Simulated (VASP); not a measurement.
# NbRu (P4/mmm) in VASP: notebook, part 5 of 7

VASP 6.6.1. Earlier steps stand in the parts before.

### Step 72. Equation of state, PBE, 14.75 Å³/atom

INCAR reads:

```
  PREC = Accurate
  ENCUT = 400
  EDIFF = 1E-6
  ISMEAR = -1
  SIGMA = 0.15
  LREAL = F
  LASPH = T
  NELM = 100
  ALGO = Normal
  ISIF = 2
  LWAVE = F
  LCHARG = F
  GGA = PE
  ADDGRID = F
```

KPOINTS reads:

```
Automatic mesh
0
Gamma
  12 12 10
```

POSCAR reads:

```
NbRu
1.0
    2.9696948977      0.0000000000      0.0000000000
    0.0000000000      2.9696948977      0.0000000000
    0.0000000000      0.0000000000      3.3458562515
Ru Nb
1 1
Direct
    0.5000000000      0.5000000000      0.5000000000
    0.0000000000      0.0000000000      0.0000000000
```

Potentials or basis: VASP PAW PBE potentials, release 64 (Ru, Nb_pv).

On the command line:

```console
$ cat potpaw_PBE.64/Ru/POTCAR potpaw_PBE.64/Nb_pv/POTCAR > POTCAR
$ mpirun -np 1 vasp_std > vasp.out
```

It took 26 s on 1 thread of Intel Xeon Platinum 8488C (Sapphire Rapids), shared host; peak memory 0.17 GiB.

The run converged, but some of its settings lie outside the range that counts as converged, so its numbers aren't taken as properties of the crystal.

Results:

* Free energy: -19.5480 eV
* Pressure: 25.0 GPa
* Band gap on the k mesh: none (metal or under the smearing width)

### Step 73. Equation of state, PBE, 15.67 Å³/atom

INCAR is that of step 72.

KPOINTS is that of step 72.

POSCAR reads:

```
NbRu
1.0
    3.0297049021      0.0000000000      0.0000000000
    0.0000000000      3.0297049021      0.0000000000
    0.0000000000      0.0000000000      3.4134675231
Ru Nb
1 1
Direct
    0.5000000000      0.5000000000      0.5000000000
    0.0000000000      0.0000000000      0.0000000000
```

On the command line:

```console
$ cat potpaw_PBE.64/Ru/POTCAR potpaw_PBE.64/Nb_pv/POTCAR > POTCAR
$ mpirun -np 1 vasp_std > vasp.out
```

Wall time 27 s (1 thread of Intel Xeon Platinum 8488C (Sapphire Rapids), shared host); peak memory 0.17 GiB.

These settings aren't checked as converged: the numbers below hold their error.

What came out:

| Item | Value |
| --- | --- |
| Free energy | -19.7255 eV |
| Pressure | 7.0 GPa |
| Band gap on the k mesh | none (metal or under the smearing width) |

### Step 74. Equation of state, PBE, 14.75 Å³/atom

Edit INCAR of step 73 so:

```diff
@@ -1,3 +1,3 @@
   PREC = Accurate
-  ENCUT = 400
+  ENCUT = 220
   EDIFF = 1E-6
```

KPOINTS reads:

```
Automatic mesh
0
Gamma
  16 16 14
```

POSCAR reads:

```
NbRu
1.0
    2.9696948977      0.0000000000      0.0000000000
    0.0000000000      2.9696948977      0.0000000000
    0.0000000000      0.0000000000      3.3458562515
Ru Nb
1 1
Direct
    0.5000000000      0.5000000000      0.5000000000
    0.0000000000      0.0000000000      0.0000000000
```

On the command line:

```console
$ cat potpaw_PBE.64/Ru/POTCAR potpaw_PBE.64/Nb_pv/POTCAR > POTCAR
$ mpirun -np 1 vasp_std > vasp.out
```

Wall time 23 s (1 thread of Intel Xeon Platinum 8488C (Sapphire Rapids), shared host); peak memory 0.15 GiB.

The run converged, but some of its settings lie outside the range that counts as converged, so its numbers aren't taken as properties of the crystal.

What came out:

- Free energy: -19.5296 eV
- Band gap on the k mesh: none (metal or under the smearing width)

Caveat: the cutoff is under 1.25 times the usual one of these potentials, so pressure, stress and relaxed cells hold a basis-set (Pulay) error.

### Step 75. Equation of state, PBE, 15.67 Å³/atom

INCAR is that of step 74.

KPOINTS is that of step 74.

POSCAR reads:

```
NbRu
1.0
    3.0297049021      0.0000000000      0.0000000000
    0.0000000000      3.0297049021      0.0000000000
    0.0000000000      0.0000000000      3.4134675231
Ru Nb
1 1
Direct
    0.5000000000      0.5000000000      0.5000000000
    0.0000000000      0.0000000000      0.0000000000
```

Potentials or basis: VASP PAW PBE potentials, release 64 (Ru, Nb_pv).

On the command line:

```console
$ cat potpaw_PBE.64/Ru/POTCAR potpaw_PBE.64/Nb_pv/POTCAR > POTCAR
$ mpirun -np 1 vasp_std > vasp.out
```

Run time: 24 s. Hardware: 1 thread of Intel Xeon Platinum 8488C (Sapphire Rapids), shared host; peak memory 0.16 GiB.

The run converged, but some of its settings lie outside the range that counts as converged, so its numbers aren't taken as properties of the crystal.

Results:

- Free energy: -19.7023 eV
- Band gap on the k mesh: none (metal or under the smearing width)

Caveat: the cutoff is under 1.25 times the usual one of these potentials, so pressure, stress and relaxed cells hold a basis-set (Pulay) error.

### Step 76. Equation of state, PBE, 14.75 Å³/atom

Edit INCAR of step 75 so:

```diff
@@ -1,3 +1,3 @@
   PREC = Accurate
-  ENCUT = 220
+  ENCUT = 460
   EDIFF = 1E-6
```

KPOINTS reads:

```
Automatic mesh
0
Gamma
  12 12 10
```

POSCAR reads:

```
NbRu
1.0
    2.9696948977      0.0000000000      0.0000000000
    0.0000000000      2.9696948977      0.0000000000
    0.0000000000      0.0000000000      3.3458562515
Ru Nb
1 1
Direct
    0.5000000000      0.5000000000      0.5000000000
    0.0000000000      0.0000000000      0.0000000000
```

On the command line:

```console
$ cat potpaw_PBE.64/Ru/POTCAR potpaw_PBE.64/Nb_pv/POTCAR > POTCAR
$ mpirun -np 1 vasp_std > vasp.out
```

Run time: 25 s. Hardware: 1 thread of Intel Xeon Platinum 8488C (Sapphire Rapids), shared host; peak memory 0.19 GiB.

These settings aren't checked as converged: the numbers below hold their error.

What came out:

| Property | Result |
| --- | --- |
| Free energy | -19.5482 eV |
| Pressure | 25.0 GPa |
| Band gap on the k mesh | none (metal or under the smearing width) |

### Step 77. Equation of state, PBE, 15.67 Å³/atom

INCAR is that of step 76.

KPOINTS is that of step 76.

POSCAR reads:

```
NbRu
1.0
    3.0297049021      0.0000000000      0.0000000000
    0.0000000000      3.0297049021      0.0000000000
    0.0000000000      0.0000000000      3.4134675231
Ru Nb
1 1
Direct
    0.5000000000      0.5000000000      0.5000000000
    0.0000000000      0.0000000000      0.0000000000
```

On the command line:

```console
$ cat potpaw_PBE.64/Ru/POTCAR potpaw_PBE.64/Nb_pv/POTCAR > POTCAR
$ mpirun -np 1 vasp_std > vasp.out
```

Run time: 26 s. Hardware: 1 thread of Intel Xeon Platinum 8488C (Sapphire Rapids), shared host; peak memory 0.19 GiB.

The run converged, but some of its settings lie outside the range that counts as converged, so its numbers aren't taken as properties of the crystal.

What came out:

```
Free energy            : -19.7257 eV
Pressure               : 6.9 GPa
Band gap on the k mesh : none (metal or under the smearing width)
```

### Step 78. Equation of state, PBE, 14.75 Å³/atom

Edit INCAR of step 77 so:

```diff
@@ -1,3 +1,3 @@
   PREC = Accurate
-  ENCUT = 460
+  ENCUT = 650
   EDIFF = 1E-6
```

KPOINTS reads:

```
Automatic mesh
0
Gamma
  10 10 9
```

POSCAR reads:

```
NbRu
1.0
    2.9696948977      0.0000000000      0.0000000000
    0.0000000000      2.9696948977      0.0000000000
    0.0000000000      0.0000000000      3.3458562515
Ru Nb
1 1
Direct
    0.5000000000      0.5000000000      0.5000000000
    0.0000000000      0.0000000000      0.0000000000
```

Potentials or basis: VASP PAW PBE potentials, release 64 (Ru, Nb_pv).

On the command line:

```console
$ cat potpaw_PBE.64/Ru/POTCAR potpaw_PBE.64/Nb_pv/POTCAR > POTCAR
$ mpirun -np 1 vasp_std > vasp.out
```

It took 40 s on 1 thread of Intel Xeon Platinum 8488C (Sapphire Rapids), shared host; peak memory 0.21 GiB.

The run converged, but some of its settings lie outside the range that counts as converged, so its numbers aren't taken as properties of the crystal.

Results:

| Item | Value |
| --- | --- |
| Free energy | -19.5552 eV |
| Pressure | 25.0 GPa |
| Band gap on the k mesh | none (metal or under the smearing width) |

### Step 79. Equation of state, PBE, 15.67 Å³/atom

INCAR is that of step 78.

KPOINTS is that of step 78.

POSCAR reads:

```
NbRu
1.0
    3.0297049021      0.0000000000      0.0000000000
    0.0000000000      3.0297049021      0.0000000000
    0.0000000000      0.0000000000      3.4134675231
Ru Nb
1 1
Direct
    0.5000000000      0.5000000000      0.5000000000
    0.0000000000      0.0000000000      0.0000000000
```

On the command line:

```console
$ cat potpaw_PBE.64/Ru/POTCAR potpaw_PBE.64/Nb_pv/POTCAR > POTCAR
$ mpirun -np 1 vasp_std > vasp.out
```

Run time: 41 s. Hardware: 1 thread of Intel Xeon Platinum 8488C (Sapphire Rapids), shared host; peak memory 0.21 GiB.

These settings aren't checked as converged: the numbers below hold their error.

Results:

```
Free energy            : -19.7321 eV
Pressure               : 6.9 GPa
Band gap on the k mesh : none (metal or under the smearing width)
```

### Step 80. Equation of state, PBE, 14.75 Å³/atom

Edit INCAR of step 79 so:

```diff
@@ -1,3 +1,3 @@
   PREC = Accurate
-  ENCUT = 650
+  ENCUT = 520
   EDIFF = 1E-6
```

KPOINTS reads:

```
Automatic mesh
0
Gamma
  12 12 10
```

POSCAR reads:

```
NbRu
1.0
    2.9696948977      0.0000000000      0.0000000000
    0.0000000000      2.9696948977      0.0000000000
    0.0000000000      0.0000000000      3.3458562515
Ru Nb
1 1
Direct
    0.5000000000      0.5000000000      0.5000000000
    0.0000000000      0.0000000000      0.0000000000
```

On the command line:

```console
$ cat potpaw_PBE.64/Ru/POTCAR potpaw_PBE.64/Nb_pv/POTCAR > POTCAR
$ mpirun -np 1 vasp_std > vasp.out
```

Wall time 32 s (1 thread of Intel Xeon Platinum 8488C (Sapphire Rapids), shared host); peak memory 0.21 GiB.

The run converged, but some of its settings lie outside the range that counts as converged, so its numbers aren't taken as properties of the crystal.

What came out:

```yaml
Free_energy: -19.5489 eV
Pressure: 25.0 GPa
Band_gap_on_the_k_mesh: none (metal or under the smearing width)
```

### Step 81. Equation of state, PBE, 15.67 Å³/atom

INCAR is that of step 80.

KPOINTS is that of step 80.

POSCAR reads:

```
NbRu
1.0
    3.0297049021      0.0000000000      0.0000000000
    0.0000000000      3.0297049021      0.0000000000
    0.0000000000      0.0000000000      3.4134675231
Ru Nb
1 1
Direct
    0.5000000000      0.5000000000      0.5000000000
    0.0000000000      0.0000000000      0.0000000000
```

Potentials or basis: VASP PAW PBE potentials, release 64 (Ru, Nb_pv).

On the command line:

```console
$ cat potpaw_PBE.64/Ru/POTCAR potpaw_PBE.64/Nb_pv/POTCAR > POTCAR
$ mpirun -np 1 vasp_std > vasp.out
```

Run time: 32 s. Hardware: 1 thread of Intel Xeon Platinum 8488C (Sapphire Rapids), shared host; peak memory 0.21 GiB.

The run converged, but some of its settings lie outside the range that counts as converged, so its numbers aren't taken as properties of the crystal.

What came out:

| Property | Result |
| --- | --- |
| Free energy | -19.7266 eV |
| Pressure | 6.9 GPa |
| Band gap on the k mesh | none (metal or under the smearing width) |

### Step 82. Equation of state, PBE, 14.75 Å³/atom

Edit INCAR of step 81 so:

```diff
@@ -1,3 +1,3 @@
   PREC = Accurate
-  ENCUT = 520
+  ENCUT = 340
   EDIFF = 1E-6
```

KPOINTS reads:

```
Automatic mesh
0
Gamma
  16 16 14
```

POSCAR reads:

```
NbRu
1.0
    2.9696948977      0.0000000000      0.0000000000
    0.0000000000      2.9696948977      0.0000000000
    0.0000000000      0.0000000000      3.3458562515
Ru Nb
1 1
Direct
    0.5000000000      0.5000000000      0.5000000000
    0.0000000000      0.0000000000      0.0000000000
```

On the command line:

```console
$ cat potpaw_PBE.64/Ru/POTCAR potpaw_PBE.64/Nb_pv/POTCAR > POTCAR
$ mpirun -np 1 vasp_std > vasp.out
```

It took 35 s on 1 thread of Intel Xeon Platinum 8488C (Sapphire Rapids), shared host; peak memory 0.2 GiB.

The run converged, but some of its settings lie outside the range that counts as converged, so its numbers aren't taken as properties of the crystal.

Results:

```
Free energy            : -19.5477 eV
Pressure               : 24.7 GPa
Band gap on the k mesh : none (metal or under the smearing width)
```

### Step 83. Equation of state, PBE, 15.67 Å³/atom

INCAR is that of step 82.

KPOINTS is that of step 82.

POSCAR reads:

```
NbRu
1.0
    3.0297049021      0.0000000000      0.0000000000
    0.0000000000      3.0297049021      0.0000000000
    0.0000000000      0.0000000000      3.4134675231
Ru Nb
1 1
Direct
    0.5000000000      0.5000000000      0.5000000000
    0.0000000000      0.0000000000      0.0000000000
```

On the command line:

```console
$ cat potpaw_PBE.64/Ru/POTCAR potpaw_PBE.64/Nb_pv/POTCAR > POTCAR
$ mpirun -np 1 vasp_std > vasp.out
```

It took 39 s on 1 thread of Intel Xeon Platinum 8488C (Sapphire Rapids), shared host; peak memory 0.2 GiB.

These settings aren't checked as converged: the numbers below hold their error.

Results:

```yaml
Free_energy: -19.7246 eV
Pressure: 6.6 GPa
Band_gap_on_the_k_mesh: none (metal or under the smearing width)
```

### Step 84. Equation of state, PBE, 14.75 Å³/atom

Edit INCAR of step 83 so:

```diff
@@ -1,3 +1,3 @@
   PREC = Accurate
-  ENCUT = 340
+  ENCUT = 900
   EDIFF = 1E-6
```

KPOINTS reads:

```
Automatic mesh
0
Gamma
  10 10 9
```

POSCAR reads:

```
NbRu
1.0
    2.9696948977      0.0000000000      0.0000000000
    0.0000000000      2.9696948977      0.0000000000
    0.0000000000      0.0000000000      3.3458562515
Ru Nb
1 1
Direct
    0.5000000000      0.5000000000      0.5000000000
    0.0000000000      0.0000000000      0.0000000000
```

Potentials or basis: VASP PAW PBE potentials, release 64 (Ru, Nb_pv).

On the command line:

```console
$ cat potpaw_PBE.64/Ru/POTCAR potpaw_PBE.64/Nb_pv/POTCAR > POTCAR
$ mpirun -np 1 vasp_std > vasp.out
```

Wall time 69 s (1 thread of Intel Xeon Platinum 8488C (Sapphire Rapids), shared host); peak memory 0.26 GiB.

The run converged, but some of its settings lie outside the range that counts as converged, so its numbers aren't taken as properties of the crystal.

What came out:

```
Free energy            : -19.5549 eV
Pressure               : 25.0 GPa
Band gap on the k mesh : none (metal or under the smearing width)
```

### Step 85. Equation of state, PBE, 15.67 Å³/atom

INCAR is that of step 84.

KPOINTS is that of step 84.

POSCAR reads:

```
NbRu
1.0
    3.0297049021      0.0000000000      0.0000000000
    0.0000000000      3.0297049021      0.0000000000
    0.0000000000      0.0000000000      3.4134675231
Ru Nb
1 1
Direct
    0.5000000000      0.5000000000      0.5000000000
    0.0000000000      0.0000000000      0.0000000000
```

On the command line:

```console
$ cat potpaw_PBE.64/Ru/POTCAR potpaw_PBE.64/Nb_pv/POTCAR > POTCAR
$ mpirun -np 1 vasp_std > vasp.out
```

Run time: 78 s. Hardware: 1 thread of Intel Xeon Platinum 8488C (Sapphire Rapids), shared host; peak memory 0.27 GiB.

These settings aren't checked as converged: the numbers below hold their error.

What came out:

* Free energy: -19.7317 eV
* Pressure: 6.9 GPa
* Band gap on the k mesh: none (metal or under the smearing width)

### Step 86. Equation of state, PBE, 14.75 Å³/atom

Edit INCAR of step 85 so:

```diff
@@ -1,3 +1,3 @@
   PREC = Accurate
-  ENCUT = 900
+  ENCUT = 400
   EDIFF = 1E-6
```

KPOINTS reads:

```
Automatic mesh
0
Gamma
  16 16 14
```

POSCAR reads:

```
NbRu
1.0
    2.9696948977      0.0000000000      0.0000000000
    0.0000000000      2.9696948977      0.0000000000
    0.0000000000      0.0000000000      3.3458562515
Ru Nb
1 1
Direct
    0.5000000000      0.5000000000      0.5000000000
    0.0000000000      0.0000000000      0.0000000000
```

On the command line:

```console
$ cat potpaw_PBE.64/Ru/POTCAR potpaw_PBE.64/Nb_pv/POTCAR > POTCAR
$ mpirun -np 1 vasp_std > vasp.out
```

Wall time 59 s (1 thread of Intel Xeon Platinum 8488C (Sapphire Rapids), shared host); peak memory 0.22 GiB.

The run converged, but some of its settings lie outside the range that counts as converged, so its numbers aren't taken as properties of the crystal.

Results:

```yaml
Free_energy: -19.5497 eV
Pressure: 25.0 GPa
Band_gap_on_the_k_mesh: none (metal or under the smearing width)
```

### Step 87. Equation of state, PBE, 15.67 Å³/atom

INCAR is that of step 86.

KPOINTS is that of step 86.

POSCAR reads:

```
NbRu
1.0
    3.0297049021      0.0000000000      0.0000000000
    0.0000000000      3.0297049021      0.0000000000
    0.0000000000      0.0000000000      3.4134675231
Ru Nb
1 1
Direct
    0.5000000000      0.5000000000      0.5000000000
    0.0000000000      0.0000000000      0.0000000000
```

Potentials or basis: VASP PAW PBE potentials, release 64 (Ru, Nb_pv).

On the command line:

```console
$ cat potpaw_PBE.64/Ru/POTCAR potpaw_PBE.64/Nb_pv/POTCAR > POTCAR
$ mpirun -np 1 vasp_std > vasp.out
```

It took 52 s on 1 thread of Intel Xeon Platinum 8488C (Sapphire Rapids), shared host; peak memory 0.23 GiB.

The run converged, but some of its settings lie outside the range that counts as converged, so its numbers aren't taken as properties of the crystal.

Results:

* Free energy: -19.7266 eV
* Pressure: 6.9 GPa
* Band gap on the k mesh: none (metal or under the smearing width)

### Step 88. Equation of state, PBE, 14.75 Å³/atom

Edit INCAR of step 87 so:

```diff
@@ -1,3 +1,3 @@
   PREC = Accurate
-  ENCUT = 400
+  ENCUT = 460
   EDIFF = 1E-6
```

KPOINTS is that of step 87.

POSCAR reads:

```
NbRu
1.0
    2.9696948977      0.0000000000      0.0000000000
    0.0000000000      2.9696948977      0.0000000000
    0.0000000000      0.0000000000      3.3458562515
Ru Nb
1 1
Direct
    0.5000000000      0.5000000000      0.5000000000
    0.0000000000      0.0000000000      0.0000000000
```

On the command line:

```console
$ cat potpaw_PBE.64/Ru/POTCAR potpaw_PBE.64/Nb_pv/POTCAR > POTCAR
$ mpirun -np 1 vasp_std > vasp.out
```

Wall time 63 s (1 thread of Intel Xeon Platinum 8488C (Sapphire Rapids), shared host); peak memory 0.26 GiB.

These settings aren't checked as converged: the numbers below hold their error.

Results:

- Free energy: -19.5498 eV
- Pressure: 25.0 GPa
- Band gap on the k mesh: none (metal or under the smearing width)

### Step 89. Equation of state, PBE, 15.67 Å³/atom

INCAR is that of step 88.

KPOINTS is that of step 88.

POSCAR reads:

```
NbRu
1.0
    3.0297049021      0.0000000000      0.0000000000
    0.0000000000      3.0297049021      0.0000000000
    0.0000000000      0.0000000000      3.4134675231
Ru Nb
1 1
Direct
    0.5000000000      0.5000000000      0.5000000000
    0.0000000000      0.0000000000      0.0000000000
```

On the command line:

```console
$ cat potpaw_PBE.64/Ru/POTCAR potpaw_PBE.64/Nb_pv/POTCAR > POTCAR
$ mpirun -np 1 vasp_std > vasp.out
```

Wall time 66 s (1 thread of Intel Xeon Platinum 8488C (Sapphire Rapids), shared host); peak memory 0.26 GiB.

These settings aren't checked as converged: the numbers below hold their error.

Results:

- Free energy: -19.7268 eV
- Pressure: 6.9 GPa
- Band gap on the k mesh: none (metal or under the smearing width)

### Step 90. Equation of state, PBE, 14.75 Å³/atom

Edit INCAR of step 89 so:

```diff
@@ -4,3 +4,3 @@
   ISMEAR = -1
-  SIGMA = 0.15
+  SIGMA = 0.4
   LREAL = F
```

KPOINTS is that of step 89.

POSCAR reads:

```
NbRu
1.0
    2.9696948977      0.0000000000      0.0000000000
    0.0000000000      2.9696948977      0.0000000000
    0.0000000000      0.0000000000      3.3458562515
Ru Nb
1 1
Direct
    0.5000000000      0.5000000000      0.5000000000
    0.0000000000      0.0000000000      0.0000000000
```

Potentials or basis: VASP PAW PBE potentials, release 64 (Ru, Nb_pv).

On the command line:

```console
$ cat potpaw_PBE.64/Ru/POTCAR potpaw_PBE.64/Nb_pv/POTCAR > POTCAR
$ mpirun -np 1 vasp_std > vasp.out
```

Run time: 54 s. Hardware: 1 thread of Intel Xeon Platinum 8488C (Sapphire Rapids), shared host; peak memory 0.26 GiB.

These settings aren't checked as converged: the numbers below hold their error.

What came out:

- Free energy: -19.9746 eV
- Pressure: 27.2 GPa
- Band gap on the k mesh: none (metal or under the smearing width)

### Step 91. Equation of state, PBE, 15.67 Å³/atom

INCAR is that of step 90.

KPOINTS is that of step 90.

POSCAR reads:

```
NbRu
1.0
    3.0297049021      0.0000000000      0.0000000000
    0.0000000000      3.0297049021      0.0000000000
    0.0000000000      0.0000000000      3.4134675231
Ru Nb
1 1
Direct
    0.5000000000      0.5000000000      0.5000000000
    0.0000000000      0.0000000000      0.0000000000
```

On the command line:

```console
$ cat potpaw_PBE.64/Ru/POTCAR potpaw_PBE.64/Nb_pv/POTCAR > POTCAR
$ mpirun -np 1 vasp_std > vasp.out
```

Wall time 58 s (1 thread of Intel Xeon Platinum 8488C (Sapphire Rapids), shared host); peak memory 0.26 GiB.

These settings aren't checked as converged: the numbers below hold their error.

Results:

```
Free energy            : -20.1782 eV
Pressure               : 9.3 GPa
Band gap on the k mesh : none (metal or under the smearing width)
```

### Step 92. Equation of state, PBE, 14.75 Å³/atom

Edit INCAR of step 91 so:

```diff
@@ -4,3 +4,3 @@
   ISMEAR = -1
-  SIGMA = 0.4
+  SIGMA = 0.2
   LREAL = F
```

KPOINTS is that of step 91.

POSCAR reads:

```
NbRu
1.0
    2.9696948977      0.0000000000      0.0000000000
    0.0000000000      2.9696948977      0.0000000000
    0.0000000000      0.0000000000      3.3458562515
Ru Nb
1 1
Direct
    0.5000000000      0.5000000000      0.5000000000
    0.0000000000      0.0000000000      0.0000000000
```

On the command line:

```console
$ cat potpaw_PBE.64/Ru/POTCAR potpaw_PBE.64/Nb_pv/POTCAR > POTCAR
$ mpirun -np 1 vasp_std > vasp.out
```

Wall time 50 s (1 thread of Intel Xeon Platinum 8488C (Sapphire Rapids), shared host); peak memory 0.25 GiB.

These settings aren't checked as converged: the numbers below hold their error.

Results:

```
Free energy            : -19.6075 eV
Pressure               : 25.2 GPa
Band gap on the k mesh : none (metal or under the smearing width)
```

(Part 5 of 7 ends here.)
